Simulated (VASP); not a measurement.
# TlIn (R-3m) in VASP: a series of runs

The runs below take TlIn through single point, with r2SCAN.

Program: VASP 6.6.1. These are calculated values, not measurements. Logs are shortened: lines on timing, memory, paths and dates and some standing lists are left out, and cuts for length are marked.

**1. The cell of the first run**

Symmetry: R-3m, No. 166, trigonal system. The conventional cell has a = 3.413 Å, b = 3.413 Å, c = 17.228 Å, α = 90.00°, β = 90.00°, γ = 120.00°. Tl (site symmetry -3m) has 6 Tl at 3.41 Å and 6 In at 3.48 Å within 4.5 Å. In (site symmetry -3m) has 6 In at 3.41 Å and 6 Tl at 3.48 Å within 4.5 Å.

**2. Single point, r2SCAN**

Contents of POSCAR:

```
TlIn
1.0
    1.7063950000      0.9851880000      5.7426887800
   -1.7063950000      0.9851880000      5.7426887800
    0.0000000000     -1.9703760000      5.7426887800
Tl In
1 1
Direct
    0.5000000000      0.5000000000      0.5000000000
    0.0000000000      0.0000000000      0.0000000000
```

Contents of INCAR.step1:

```
SYSTEM = TlIn
  PREC = Accurate
  ENCUT = 520
  ISMEAR = -1
  SIGMA = 0.1
  LREAL = .False.
  LASPH = .True.
  NELM = 60
  NBANDS = 20
  GGA = PE
  ALGO = Normal
  EDIFF = 1E-4
  LWAVE = .True.
  LCHARG = .False.
```

Contents of INCAR.step2:

```
SYSTEM = TlIn
  PREC = Accurate
  ENCUT = 520
  EDIFF = 1E-6
  ISMEAR = -1
  SIGMA = 0.1
  LREAL = .False.
  LASPH = .True.
  NELM = 60
  ALGO = Normal
  ISIF = 2
  LWAVE = .False.
  LCHARG = .True.
  METAGGA = R2SCAN
  LMIXTAU = .True.
  LELF = .True.
  LVHAR = .True.
  NBANDS = 20
  ISTART = 1
```

Contents of KPOINTS:

```
Automatic mesh
0
Gamma
  12 12 12
  0 0 0
```

Potentials or basis: VASP PAW PBE potentials, release 64 (Tl_d, In_d).

Started as:

```sh
> cat potpaw_PBE.64/Tl_d/POTCAR potpaw_PBE.64/In_d/POTCAR > POTCAR
> cp INCAR.step1 INCAR
> mpirun -np 1 vasp_std > vasp.out
> cp INCAR.step2 INCAR
> mpirun -np 1 vasp_std > vasp.out
```

OUTCAR:

```text
SYSTEM = TlIn
   PREC = Accurate
   ENCUT = 520
   EDIFF = 1E-6
   ISMEAR = -1
   LREAL = .False.
   LASPH = .True.
   NELM = 60
   ISIF = 2
   METAGGA = R2SCAN
   ISTART = 1

 ion  position               nearest neighbor table
   1  0.500  0.500  0.500-   2 3.48   2 3.48   2 3.48   2 3.48   2 3.48   2 3.48
   2  0.000  0.000  0.000-   1 3.48   1 3.48   1 3.48   1 3.48   1 3.48   1 3.48

  LATTYP: Found a trigonal (rhomboedric) cell.
 ALAT       =     6.0713140024
 COS(alpha) =     0.8420120410

  Lattice vectors:

 A1 = (   1.7063950000,   0.9851880000,   5.7426887800)
 A2 = (  -1.7063950000,   0.9851880000,   5.7426887800)
 A3 = (   0.0000000000,  -1.9703760000,   5.7426887800)

Analysis of symmetry for initial positions (statically):
=====================================================================
 Subroutine PRICEL returns:
 Original cell was already a primitive cell.

 Routine SETGRP: Setting up the symmetry group for a
 trigonal (rhombohedral) supercell.

 Subroutine GETGRP returns: Found 12 space group operations
 (whereof 12 operations were pure point group operations)
 out of a pool of 12 trial point group operations.

The static configuration has the point symmetry D_3d.

Analysis of symmetry for dynamics (positions and initial velocities):
=====================================================================
 Subroutine PRICEL returns:
 Original cell was already a primitive cell.

 Routine SETGRP: Setting up the symmetry group for a
 trigonal (rhombohedral) supercell.

 Subroutine GETGRP returns: Found 12 space group operations
 (whereof 12 operations were pure point group operations)
 out of a pool of 12 trial point group operations.

The dynamic configuration has the point symmetry D_3d.

 Subroutine INISYM returns: Found 12 space group operations
 (whereof 12 operations are pure point group operations),
 and found     1 'primitive' translations

----------------------------------------------------------------------------------------

                                     Primitive cell

  volume of cell :      57.9249

  direct lattice vectors                    reciprocal lattice vectors
     1.706395000  0.985188000  5.742688780     0.293015392  0.169172449  0.058044819
    -1.706395000  0.985188000  5.742688780    -0.293015392  0.169172449  0.058044819
     0.000000000 -1.970376000  5.742688780     0.000000000 -0.338344898  0.058044819

  length of vectors
[... 72 lines left out ...]
 SYSTEM =  TlIn
   PREC   = accura    normal or accurate (medium, high low for compatibility)
   ISTART =      1    job   : 0-new  1-cont  2-samecut
   ICHARG =      0    charge: 1-file 2-atom 10-const
   ISPIN  =      1    spin polarized calculation?
   LNONCOLLINEAR =      F non collinear calculations
   LSORBIT =      F    spin-orbit coupling
   LASPH  =      T    aspherical Exc in radial PAW
   ENCUT  =  520.0 eV  38.22 Ry    6.18 a.u.  11.29 11.29 11.29*2*pi/ulx,y,z
   NELM   =     60;   NELMIN=  2; NELMDL=  0     # of ELM steps
   EDIFF  = 0.1E-05   stopping-criterion for ELM
   LREAL  =      F    real-space projection
[... 7 lines left out ...]
   TEBEG  =    0.0;   TEEND  =   0.0 temperature during run
   PSTRESS=    0.0 pullay stress
   NELECT =      26.0000    total number of electrons
   NUPDOWN=      -1.0000    fix difference up-down
   EMIN   =  10.00;   EMAX   =-10.00  energy-range for DOS
   EFERMI =   0.00;   METHOD = LEGACY
   ISMEAR =    -1;   SIGMA  =   0.10  broadening in eV -4-tet -1-fermi 0-gaus
   EFERMI_NEDOS =   21; number of points for ismear=-14 and -15
   IALGO  =     38    algorithm
   IMIX   =      4    mixing-type and parameters
     AMIX     =   0.40;   BMIX     =  1.00
     AMIX_MAG =   1.60;   BMIX_MAG =  1.00
  volume/ion in A,a.u.               =      28.96       195.45
  Fermi-wavevector in a.u.,A,eV,Ry     =   1.253461  2.368698 21.376995  1.571165
  Thomas-Fermi vector in A             =   2.387313
   LORBIT       =      0    0 simple, 1 ext, 2 COOP (PROOUT), +10 PAW based schemes
   METAGGA = R2SCAN    functional components
   LHFCALC =     F    Hartree Fock is set to
   AEXX    =    0.0000 exact exchange contribution
   IVDW    =     0    specifies the selected vdW correction
   LEPSILON=     F    determine dielectric tensor
   LRPA    =     F    only Hartree local field effects (RPA)
 non-spin polarized calculation
  energy-cutoff  :      520.00
  volume of cell :       57.92
 maximum number of plane-waves:      1580
 NGX is ok and might be reduce to    48
   NGX = 23   NGY = 23   NGZ = 23

 number of electron      26.0000003 magnetization

 Free energy of the ion-electron system (eV)
  ---------------------------------------------------
  ext. energy  EPLUGINS =         0.00000000
  ---------------------------------------------------
  free energy    TOTEN  =       -75.70390925 eV

  energy without entropy =      -75.67201934  energy(sigma->0) =      -75.68796429

 E-fermi :   6.3978     XC(G=0): -10.6428

 val. band max:        6.3868157272   @ k =  -0.3333   0.4167   0.2500
 cond. band min:       6.4042669390   @ k =   0.5000   0.5000   0.1667
 fundamental gap:      0.0174512118
 Fermi energy:         6.3978268437

 k-point     1 :       0.0000    0.0000    0.0000
  band No.  band energies     occupation
      1      -8.7938      2.00000
      2      -8.7081      2.00000
      3      -8.7081      2.00000
      4      -8.5814      2.00000
      5      -8.5814      2.00000
      6      -5.8664      2.00000
[... 541 lines left out ...]
     19      17.7148      0.00000
     20      18.3696      0.00000

 [... further k-points ...]

------------------------ aborting loop because EDIFF is reached ----------------------------------------

  FORCE on cell =-STRESS in cart. coord.  units (eV):
  Direction    XX          YY          ZZ          XY          YZ          ZX
  --------------------------------------------------------------------------------------
  -------------------------------------------------------------------------------------
  Total       -0.2677694     -0.2677696     -0.3898989      0.0000000     -0.0000000      0.0000000
  in kB       -7.4063866     -7.4063924    -10.7844347      0.0000000     -0.0000000      0.0000000
  external PRESSURE =      -8.5324045 kB  Pullay stress =       0.0000000 kB

 VOLUME and BASIS-vectors are now :
 -----------------------------------------------------------------------------
  energy-cutoff  :      520.00
  volume of cell :       57.92
      direct lattice vectors                 reciprocal lattice vectors
     1.706395000  0.985188000  5.742688780     0.293015392  0.169172449  0.058044819
    -1.706395000  0.985188000  5.742688780    -0.293015392  0.169172449  0.058044819
     0.000000000 -1.970376000  5.742688780     0.000000000 -0.338344898  0.058044819

 POSITION                                       TOTAL-FORCE (eV/Angst)
 -----------------------------------------------------------------------------------
      0.00000      0.00000      8.61403        -0.000000      0.000000     -0.000000
      0.00000      0.00000      0.00000         0.000000     -0.000000      0.000000
 -----------------------------------------------------------------------------------
    total drift:                                0.000000      0.000000     -0.000000

  FREE ENERGIE OF THE ION-ELECTRON SYSTEM (eV)
  ---------------------------------------------------
  free  energy   TOTEN  =       -75.7039092491 eV

  energy  without entropy=      -75.6720193353  energy(sigma->0) =      -75.68796429
```

OUTCAR.step1:

```text
SYSTEM = TlIn
   PREC = Accurate
   ENCUT = 520
   ISMEAR = -1
   LREAL = .False.
   LASPH = .True.
[... 774 lines left out ...]
      0.00000      0.00000      8.61403         0.000000      0.000000     -0.000000
      0.00000      0.00000      0.00000        -0.000000     -0.000000      0.000000
 -----------------------------------------------------------------------------------
    total drift:                                0.000000      0.000000     -0.000000

  FREE ENERGIE OF THE ION-ELECTRON SYSTEM (eV)
  ---------------------------------------------------
  free  energy   TOTEN  =        -4.7564170073 eV

  energy  without entropy=       -4.7228037229  energy(sigma->0) =       -4.73961037
```

Run time: 23 min. Hardware: 1 thread of Intel Xeon Platinum 8488C (Sapphire Rapids), shared host; peak memory 0.5 GiB.

What came out:

```yaml
Free_energy: -75.7039 eV
Pressure: -0.9 GPa
Band_gap_on_the_k_mesh: zero (bands 13 and 14 overlap by 4.77 eV)
```

Stress tensor (GPa, compression positive):
```
-0.74  0.00  0.00
 0.00 -0.74  0.00
 0.00  0.00 -1.08
```

Caveat: the PAW data sets were made with another functional, which shifts forces and pressure a little; spin-orbit coupling is left out, which moves the levels of the heavy elements.

**3. Single point, r2SCAN**

This run uses another cell than the first one, of 27.28 Å³/atom.

Contents of POSCAR:

```
TlIn
1.0
    1.7063950000      0.9851880000      5.4081632200
   -1.7063950000      0.9851880000      5.4081632200
    0.0000000000     -1.9703760000      5.4081632200
Tl In
1 1
Direct
    0.5000000000      0.5000000000      0.5000000000
    0.0000000000      0.0000000000      0.0000000000
```

Contents of INCAR.step1:

```
PREC = Accurate
ENCUT = 520
ISMEAR = -1
SIGMA = 0.1
LREAL = F
LASPH = T
NELM = 60
NBANDS = 20
GGA = PE
ALGO = Normal
EDIFF = 1E-4
LWAVE = T
LCHARG = F
```

Contents of INCAR.step2:

```
PREC = Accurate
ENCUT = 520
EDIFF = 1E-6
ISMEAR = -1
SIGMA = 0.1
LREAL = F
LASPH = T
NELM = 60
ALGO = Normal
ISIF = 2
LWAVE = F
LCHARG = F
METAGGA = R2SCAN
LMIXTAU = T
NBANDS = 20
ISTART = 1
```

Contents of KPOINTS:

```
regular mesh
0
Gamma
  12 12 12
```

Potentials or basis: VASP PAW PBE potentials, release 64 (Tl_d, In_d).

Started as:

```sh
> cat potpaw_PBE.64/Tl_d/POTCAR potpaw_PBE.64/In_d/POTCAR > POTCAR
> cp INCAR.step1 INCAR
> mpirun -np 1 vasp_std > vasp.out
> cp INCAR.step2 INCAR
> mpirun -np 1 vasp_std > vasp.out
```

It took 27 min on 1 thread of AMD EPYC 9R45 (Zen 5), shared host; peak memory 0.46 GiB.

Results (log left out):

| Quantity | Value |
| --- | --- |
| Free energy | -75.6989 eV |
| Pressure | 1.3 GPa |
| Band gap on the k mesh | zero (bands 13 and 14 overlap by 5.95 eV) |

Stress tensor (GPa, compression positive):
```
1.21 0.00 0.00
0.00 1.21 0.00
0.00 0.00 1.58
```

Levels at points of the mesh, in eV from the Fermi level:
| k point | band 10 | band 11 | band 12 | band 13 | band 14 | band 15 | band 16 | band 17 |
| --- | --- | --- | --- | --- | --- | --- | --- | --- |
| (0.00, 0.00, 0.00) | -11.83 | -10.33 | -4.61 | -3.19 | 8.29 | 8.29 | 10.68 | 10.68 |
| (0.50, 0.00, 0.00) | -11.64 | -5.65 | -4.61 | -0.71 | -0.32 | 3.41 | 3.46 | 5.69 |
| (0.50, 0.50, 0.00) | -11.64 | -5.39 | -3.33 | -2.60 | -2.17 | 3.94 | 4.51 | 7.83 |
| (0.50, 0.50, 0.50) | -11.85 | -9.23 | -8.25 | 3.66 | 3.83 | 9.23 | 9.23 | 9.30 |

Caveat: the PAW data sets were made with another functional, which shifts forces and pressure a little; spin-orbit coupling is left out, which moves the levels of the heavy elements.

The gap in the log of VASP goes by the Fermi energy; the results here count the filled bands.